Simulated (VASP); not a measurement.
# A single sheet of MoS2: what the settings do to the level below the vacuum, part 2 of 4

Wanted: the error that each setting leaves in the work function or ionisation potential of a single sheet of MoS2.

VASP 6.6.1, plane waves and PAW; the level of theory is named at each step.

So far, highest filled level below the vacuum (eV): step 2 (the base run) 5.92; step 3 (another mesh, mesh points along a 3, k-mesh 3×3×1) 5.88.

## Step 4: Another mesh, mesh points along a 6, k-mesh 6×6×1

Level of this step: PBE, no spin polarisation; plane waves and PAW (S, Mo) (VASP).

File INCAR:

```
SYSTEM = MoS2
PREC = Normal
ENCUT = 350
EDIFF = 1E-06
NELM = 120
ISMEAR = 0
SIGMA = 0.05
LREAL = .FALSE.
ALGO = Normal
GGA = PE
NBANDS = 15
LASPH = .TRUE.
LORBIT = 11
LWAVE = .FALSE.
LCHARG = .FALSE.
KPAR = 4
IDIPOL = 3
LDIPOL = .TRUE.
DIPOL = 0.5 0.5 0.5
LVHAR = .TRUE.
LVACPOTAV = .TRUE.
```

File POSCAR:

```
MoS2
1.0
    3.1600000000      0.0000000000      0.0000000000
   -1.5800000000      2.7366402760      0.0000000000
    0.0000000000      0.0000000000     18.0811500000
S Mo
2 1
Direct
    0.0000000000      0.0000000000      0.5852033750
    0.0000000000      0.0000000000      0.4147966250
    0.6666666670      0.3333333330      0.4998299330
```

File KPOINTS:

```
Automatic mesh
0
Gamma
6 6 1
0 0 0
```

Potentials, in the order of the species: S and Mo (PBE family, release 64).

Started as:

```bash
> mpirun -np 4 vasp_std
```

Log:

```text
[... set-up lines as in an earlier step ...]
 entering main loop
       N       E                     dE             d eps       ncg     rms          rms(c)
DAV:   1     0.102075110803E+03    0.10208E+03   -0.53106E+03   210   0.663E+02
DAV:   2    -0.135928695336E+02   -0.11567E+03   -0.10948E+03   343   0.165E+02
DAV:   3    -0.231300398447E+02   -0.95372E+01   -0.94112E+01   273   0.562E+01
DAV:   4    -0.232961715689E+02   -0.16613E+00   -0.16594E+00   259   0.892E+00
[...]
DAV:  20    -0.217722708080E+02   -0.24185E-04   -0.17853E-06   214   0.502E-03    0.299E-03
DAV:  21    -0.217722759592E+02   -0.51512E-05   -0.28267E-07   203   0.303E-03    0.876E-04
DAV:  22    -0.217722768000E+02   -0.84082E-06   -0.63760E-08   196   0.127E-03
 [... a notice as in an earlier step ...]

   1 F= -.21772277E+02 E0= -.21772277E+02  d E =-.393331E-17
```

Elapsed: 5.4 s, on 4 MPI ranks of AMD EPYC 7R43, shared host; peak memory 0.45 GiB.

From OUTCAR (step 4):

```text
  Total        1.3002772      1.3002772      1.8609057      0.0000000      0.0000000      0.0000000
  in kB       13.3234192     13.3234192     19.0679541      0.0000000      0.0000000      0.0000000
  external PRESSURE =      15.2382641 kB  Pullay stress =       0.0000000 kB

 POSITION                                       TOTAL-FORCE (eV/Angst)
 -----------------------------------------------------------------------------------
      0.00000      0.00000     10.58115        -0.000000      0.000000      0.576651
      0.00000      0.00000      7.50000         0.000000     -0.000000     -0.677795
      1.58000      0.91221      9.03750         0.000000      0.000000      0.101144
 -----------------------------------------------------------------------------------
    total drift:                                0.000007     -0.000004      0.000048

  FREE ENERGIE OF THE ION-ELECTRON SYSTEM (eV)
  ---------------------------------------------------
  free  energy   TOTEN  =       -21.7722768000 eV

  energy  without entropy=      -21.7722768000  energy(sigma->0) =      -21.77227680

[... 1 part as in an earlier step ...]

[... 2 further parts left out ...]
[key lines of the parts left out:]
E-fermi :  -1.8445
```

Against the base run its depth below the vacuum changes by -0.00 eV and the energy by +0.5 meV an atom.

## Step 5: Another mesh, mesh points along a 12, k-mesh 12×12×1

INCAR is that of step 4.

POSCAR is that of step 4.

File KPOINTS:

```
Automatic mesh
0
Gamma
12 12 1
0 0 0
```

Started as:

```bash
> mpirun -np 4 vasp_std
```

Log:

```text
[... set-up lines as in an earlier step ...]
 entering main loop
       N       E                     dE             d eps       ncg     rms          rms(c)
DAV:   1     0.104908232514E+03    0.10491E+03   -0.54906E+03   570   0.674E+02
DAV:   2    -0.133789387034E+02   -0.11829E+03   -0.11074E+03   880   0.167E+02
DAV:   3    -0.231124871512E+02   -0.97335E+01   -0.96002E+01   801   0.572E+01
DAV:   4    -0.232981122373E+02   -0.18563E+00   -0.18510E+00   703   0.935E+00
[...]
DAV:  20    -0.217736681400E+02   -0.18858E-04   -0.12502E-06   630   0.397E-03    0.308E-03
DAV:  21    -0.217736729419E+02   -0.48018E-05   -0.28585E-07   537   0.317E-03    0.100E-03
DAV:  22    -0.217736735700E+02   -0.62813E-06   -0.47378E-08   586   0.126E-03
 [... a notice as in an earlier step ...]

   1 F= -.21773674E+02 E0= -.21773674E+02  d E =-.187325E-12
```

Wall time 8 s (4 MPI ranks); peak memory 0.48 GiB; 29 s of CPU time.

OUTCAR, selected parts (step 5):

```text
  Total        1.3021943      1.3021943      1.8463079      0.0000000      0.0000000      0.0000000
  in kB       13.3430626     13.3430626     18.9183766      0.0000000      0.0000000      0.0000000
  external PRESSURE =      15.2015006 kB  Pullay stress =       0.0000000 kB

 POSITION                                       TOTAL-FORCE (eV/Angst)
 -----------------------------------------------------------------------------------
      0.00000      0.00000     10.58115         0.000000      0.000000      0.571803
      0.00000      0.00000      7.50000        -0.000000     -0.000000     -0.673057
      1.58000      0.91221      9.03750         0.000000      0.000000      0.101254
 -----------------------------------------------------------------------------------
    total drift:                                0.000007     -0.000004      0.000058

  FREE ENERGIE OF THE ION-ELECTRON SYSTEM (eV)
  ---------------------------------------------------
  free  energy   TOTEN  =       -21.7736735700 eV

  energy  without entropy=      -21.7736735700  energy(sigma->0) =      -21.77367357

[... 1 part as in an earlier step ...]

[... 2 further parts left out ...]
[key lines of the parts left out:]
E-fermi :  -1.9037
```

Against the base run its depth below the vacuum changes by +0.00 eV and the energy by -0.0 meV an atom.

## Step 6: Comparing the runs

Times are for 4 MPI ranks of AMD EPYC 7R43, shared host. Results by setting:

```csv
no.,mesh points along a,highest filled level below the vacuum (eV),energy at zero smearing (eV),time,memory (GiB)
1,3,5.878,-21.82,3.6 s,0.29
2,6,5.915,-21.77,5.4 s,0.45
3,12,5.916,-21.77,8 s,0.48
```

## Step 7: Another vacuum, vacuum width 5

Too little vacuum lets the faces of neighbouring images overlap, and too much only costs plane waves.

INCAR is that of step 5.

File POSCAR:

```
MoS2
1.0
    3.1600000000      0.0000000000      0.0000000000
   -1.5800000000      2.7366402760      0.0000000000
    0.0000000000      0.0000000000      8.0811500078
S Mo
2 1
Direct
    0.0000000000      0.0000000000      0.6906380902
    0.0000000000      0.0000000000      0.3093619098
    0.6666666670      0.3333333330      0.4996194840
```

File KPOINTS:

```
Automatic mesh
0
Gamma
9 9 1
0 0 0
```

Started as:

```bash
> mpirun -np 4 vasp_std
```

Log:

```text
[... set-up lines as in an earlier step ...]
 entering main loop
       N       E                     dE             d eps       ncg     rms          rms(c)
DAV:   1     0.704131340412E+02    0.70413E+02   -0.62191E+03   360   0.746E+02
DAV:   2    -0.186224171581E+02   -0.89036E+02   -0.84377E+02   496   0.177E+02
DAV:   3    -0.232022585505E+02   -0.45798E+01   -0.45461E+01   451   0.446E+01
DAV:   4    -0.232765048943E+02   -0.74246E-01   -0.74225E-01   465   0.622E+00
DAV:   5    -0.232786570209E+02   -0.21521E-02   -0.21521E-02   465   0.101E+00    0.266E+01
DAV:   6    -0.221093621466E+02    0.11693E+01   -0.44362E+00   423   0.162E+01    0.909E+00
DAV:   7    -0.218898264375E+02    0.21954E+00   -0.17571E+00   445   0.123E+01    0.746E+00
DAV:   8    -0.217419520293E+02    0.14787E+00   -0.25032E-01   430   0.442E+00    0.120E+00
DAV:   9    -0.217421524642E+02   -0.20043E-03   -0.34047E-02   465   0.131E+00    0.491E-01
DAV:  10    -0.217407097319E+02    0.14427E-02   -0.53361E-03   395   0.559E-01    0.155E-01
DAV:  11    -0.217407115100E+02   -0.17781E-05   -0.47793E-04   437   0.204E-01    0.491E-02
DAV:  12    -0.217406852402E+02    0.26270E-04   -0.11984E-04   381   0.653E-02    0.269E-02
DAV:  13    -0.217406520178E+02    0.33222E-04   -0.10462E-04   430   0.589E-02    0.153E-02
DAV:  14    -0.217406507507E+02    0.12672E-05   -0.32777E-06   423   0.150E-02    0.496E-03
DAV:  15    -0.217406506323E+02    0.11839E-06   -0.17158E-06   367   0.875E-03
 -----------------------------------------------------------------------------
|                                                                             |
|           W    W    AA    RRRRR   N    N  II  N    N   GGGG   !!!           |
|           W    W   A  A   R    R  NN   N  II  NN   N  G    G  !!!           |
|           W    W  A    A  R    R  N N  N  II  N N  N  G       !!!           |
|           W WW W  AAAAAA  RRRRR   N  N N  II  N  N N  G  GGG   !            |
|           WW  WW  A    A  R   R   N   NN  II  N   NN  G    G                |
|           W    W  A    A  R    R  N    N  II  N    N   GGGG   !!!           |
|                                                                             |
|     The minimum charge density times volume of the cell along the axis      |
|     of the dipole correction is larger 1E-1, which could mean that your     |
|     workfunction is not accurate as there is no field free region in        |
|     your cell. Please consider either increasing the size of your cell      |
|     along the dipole correction (vacuum dimension) or perhaps               |
|     increasing the precision of your calculation.                           |
|                                                                             |
 -----------------------------------------------------------------------------

 [... a notice as in an earlier step ...]

   1 F= -.21740651E+02 E0= -.21740651E+02  d E =-.358678E-15
 -----------------------------------------------------------------------------
|                                                                             |
|           W    W    AA    RRRRR   N    N  II  N    N   GGGG   !!!           |
|           W    W   A  A   R    R  NN   N  II  NN   N  G    G  !!!           |
|           W    W  A    A  R    R  N N  N  II  N N  N  G       !!!           |
|           W WW W  AAAAAA  RRRRR   N  N N  II  N  N N  G  GGG   !            |
|           WW  WW  A    A  R   R   N   NN  II  N   NN  G    G                |
|           W    W  A    A  R    R  N    N  II  N    N   GGGG   !!!           |
|                                                                             |
|     The minimum charge density times volume of the cell along the axis      |
|     of the dipole correction is larger 1E-1, which could mean that your     |
|     workfunction is not accurate as there is no field free region in        |
|     your cell. Please consider either increasing the size of your cell      |
|     along the dipole correction (vacuum dimension) or perhaps               |
|     increasing the precision of your calculation.                           |
|                                                                             |
 -----------------------------------------------------------------------------

 [... a notice as in an earlier step ...]
```

Elapsed: 3.2 s, on 4 MPI ranks; peak memory 0.4 GiB.

From OUTCAR (step 7):

```text
   ENCUT  =  350.0 eV  25.72 Ry    5.07 a.u.   4.82  4.82 12.33*2*pi/ulx,y,z

   NELECT =      18.0000    total number of electrons

 dipolmoment           0.000000      0.000000     -0.000236 electrons x Angstroem

 E-fermi :   2.7995

 k-point     1 :       0.0000    0.0000    0.0000
  band No.  band energies     occupation
    ...
      5      -0.1673      2.00000
      6       0.9501      2.00000
      7       1.0086      2.00000
      8       1.0086      2.00000
      9       2.4691      2.00000
     10       5.4345      0.00000
     11       5.4346      0.00000
     12       5.7152      0.00000
     13       5.7152      0.00000
     14       8.2071      0.00000
    ...

  Total        1.2047948      1.2047948      2.2463183      0.0000000     -0.0000000      0.0000000
  in kB       27.6214001     27.6214001     51.4996075      0.0000000     -0.0000000      0.0000000
  external PRESSURE =      35.5808026 kB  Pullay stress =       0.0000000 kB

 POSITION                                       TOTAL-FORCE (eV/Angst)
 -----------------------------------------------------------------------------------
      0.00000      0.00000      5.58115         0.000000     -0.000000      0.568813
      0.00000      0.00000      2.50000        -0.000000     -0.000000     -0.671579
      1.58000      0.91221      4.03750        -0.000000      0.000000      0.102766
 -----------------------------------------------------------------------------------
    total drift:                                0.000006     -0.000004     -0.000351

  FREE ENERGIE OF THE ION-ELECTRON SYSTEM (eV)
  ---------------------------------------------------
  free  energy   TOTEN  =       -21.7406506323 eV

  energy  without entropy=      -21.7406506323  energy(sigma->0) =      -21.74065063

[... 2 parts as in an earlier step ...]

[... 14 further parts left out ...]
```

This step gave:

```yaml
electronic_cycles: 15
free_energy_toten: -21.74 eV
fermi_energy: 2.800 eV
dipole_moment: 0, 0, -2.36e-4 e·Å
gap_on_the_k_mesh: 1.716 eV
least_direct_gap_on_the_k_mesh: 1.716 eV
```

Force by atom:

```csv
atom,x (eV/Å),y (eV/Å),z (eV/Å),size
S1,0.000,0.000,0.569,0.569
S2,0.000,0.000,-0.672,0.672
Mo3,0.000,0.000,0.103,0.103
```

The program found no flat vacuum in this gap and printed no vacuum level, so no level below the vacuum can be given.

## Step 8: Another vacuum, vacuum width 8

INCAR is that of step 7.

File POSCAR:

```
MoS2
1.0
    3.1600000000      0.0000000000      0.0000000000
   -1.5800000000      2.7366402760      0.0000000000
    0.0000000000      0.0000000000     11.0811500078
S Mo
2 1
Direct
    0.0000000000      0.0000000000      0.6390266356
    0.0000000000      0.0000000000      0.3609733644
    0.6666666670      0.3333333330      0.4997225011
```

KPOINTS is that of step 7.

Started as:

```bash
> mpirun -np 4 vasp_std
```

Log:

```text
[... set-up lines as in an earlier step ...]
 entering main loop
       N       E                     dE             d eps       ncg     rms          rms(c)
DAV:   1     0.822907947960E+02    0.82291E+02   -0.59655E+03   360   0.712E+02
DAV:   2    -0.161133672823E+02   -0.98404E+02   -0.92740E+02   481   0.178E+02
DAV:   3    -0.231542233722E+02   -0.70409E+01   -0.69194E+01   495   0.520E+01
DAV:   4    -0.233004492762E+02   -0.14623E+00   -0.14614E+00   424   0.835E+00
[...]
DAV:  16    -0.217738070773E+02   -0.25276E-05   -0.36266E-06   437   0.122E-02    0.719E-03
DAV:  17    -0.217738095232E+02   -0.24459E-05   -0.69243E-07   356   0.506E-03    0.280E-03
DAV:  18    -0.217738098145E+02   -0.29128E-06   -0.10503E-07   383   0.189E-03
 [... a notice as in an earlier step ...]

   1 F= -.21773810E+02 E0= -.21773810E+02  d E =-.118186E-10
```

It took 4.4 s on 4 MPI ranks; peak memory 0.44 GiB.

OUTCAR, selected parts (step 8):

```text
  Total        1.2987323      1.2987323      1.8493884      0.0000000      0.0000000      0.0000000
  in kB       21.7140384     21.7140384     30.9206827      0.0000000      0.0000000      0.0000000
  external PRESSURE =      24.7829198 kB  Pullay stress =       0.0000000 kB

 POSITION                                       TOTAL-FORCE (eV/Angst)
 -----------------------------------------------------------------------------------
      0.00000      0.00000      7.08115         0.000000      0.000000      0.571489
      0.00000      0.00000      4.00000         0.000000     -0.000000     -0.672758
      1.58000      0.91221      5.53750        -0.000000     -0.000000      0.101270
 -----------------------------------------------------------------------------------
    total drift:                                0.000006     -0.000004     -0.000096

  FREE ENERGIE OF THE ION-ELECTRON SYSTEM (eV)
  ---------------------------------------------------
  free  energy   TOTEN  =       -21.7738098145 eV

  energy  without entropy=      -21.7738098145  energy(sigma->0) =      -21.77380981

[... 1 part as in an earlier step ...]

[... 2 further parts left out ...]
[key lines of the parts left out:]
E-fermi :   0.4656
```

Against the base run its depth below the vacuum changes by -0.01 eV and the energy by -0.1 meV an atom.

## Step 9: Another vacuum, vacuum width 24

INCAR is that of step 8.

File POSCAR:

```
MoS2
1.0
    3.1600000000      0.0000000000      0.0000000000
   -1.5800000000      2.7366402760      0.0000000000
    0.0000000000      0.0000000000     27.0811500078
S Mo
2 1
Direct
    0.0000000000      0.0000000000      0.5568873554
    0.0000000000      0.0000000000      0.4431126446
    0.6666666670      0.3333333330      0.4998864521
```

KPOINTS is that of step 8.

Started as:

```bash
> mpirun -np 4 vasp_std
```

Log:

```text
[... set-up lines as in an earlier step ...]
 entering main loop
       N       E                     dE             d eps       ncg     rms          rms(c)
DAV:   1     0.119604902056E+03    0.11960E+03   -0.49033E+03   360   0.633E+02
DAV:   2    -0.101956126004E+02   -0.12980E+03   -0.12095E+03   612   0.153E+02
DAV:   3    -0.230572240590E+02   -0.12862E+02   -0.12730E+02   486   0.611E+01
DAV:   4    -0.232987650839E+02   -0.24154E+00   -0.24113E+00   468   0.101E+01
[...]
DAV:  22    -0.217734524674E+02   -0.23065E-05   -0.12381E-07   376   0.194E-03    0.150E-03
DAV:  23    -0.217734546368E+02   -0.21695E-05   -0.98032E-08   355   0.202E-03    0.546E-04
DAV:  24    -0.217734549899E+02   -0.35306E-06   -0.15220E-08   369   0.690E-04
 [... a notice as in an earlier step ...]

   1 F= -.21773455E+02 E0= -.21773455E+02  d E =-.174872E-10
```

The job ended after 8.8 s (4 MPI ranks; peak memory 0.55 GiB; 32 s of CPU time).

OUTCAR, selected parts (step 9):

```text
  Total        1.3029451      1.3029451      1.8479123     -0.0000000      0.0000000      0.0000000
  in kB        8.9138396      8.9138396     12.6421236     -0.0000000      0.0000000      0.0000000
  external PRESSURE =      10.1566009 kB  Pullay stress =       0.0000000 kB

 POSITION                                       TOTAL-FORCE (eV/Angst)
 -----------------------------------------------------------------------------------
      0.00000      0.00000     15.08115        -0.000000      0.000000      0.572439
      0.00000      0.00000     12.00000         0.000000     -0.000000     -0.673692
      1.58000      0.91221     13.53750         0.000000     -0.000000      0.101252
 -----------------------------------------------------------------------------------
    total drift:                                0.000004     -0.000002      0.000024

  FREE ENERGIE OF THE ION-ELECTRON SYSTEM (eV)
  ---------------------------------------------------
  free  energy   TOTEN  =       -21.7734549899 eV

  energy  without entropy=      -21.7734549899  energy(sigma->0) =      -21.77345499

[... 1 part as in an earlier step ...]

[... 2 further parts left out ...]
[key lines of the parts left out:]
E-fermi :  -3.1857
```

Against the base run its depth below the vacuum changes by +0.00 eV and the energy by +0.1 meV an atom.

## Step 10: Comparing the runs

Times are for 4 MPI ranks of AMD EPYC 7R43, shared host. Results by setting:

```csv
no.,vacuum width,electronic cycles,free energy (TOTEN) (eV),gap on the k-mesh (eV),least direct gap on the k-mesh (eV),time,memory (GiB)
1,5,15,-21.74,1.716,1.716,3.2 s,0.4
2,8,18,-21.77,1.677,1.711,4.4 s,0.44
3,24,24,-21.77,1.673,1.711,8.8 s,0.55
```

(Part 2 of 4 ends here.)

[Lines on the potential files, build, host, timing and source positions are cut from VASP's logs without a mark.]

[Logs are printed without paths, hosts, clocks, repeated set-up lines and the standing remarks that a program may print on its own settings, such as how far it seeks lower states.]

[Hosts, paths, dates, database ids (printed as entryN), source tags and the programs' standing remarks are cut or masked in the printed files.]

[In band tables of VASP the shares of atoms and orbitals are scaled to a sum of 1 inside the atoms' spheres.]

[Runs that stopped without an error message from VASP are left out.]
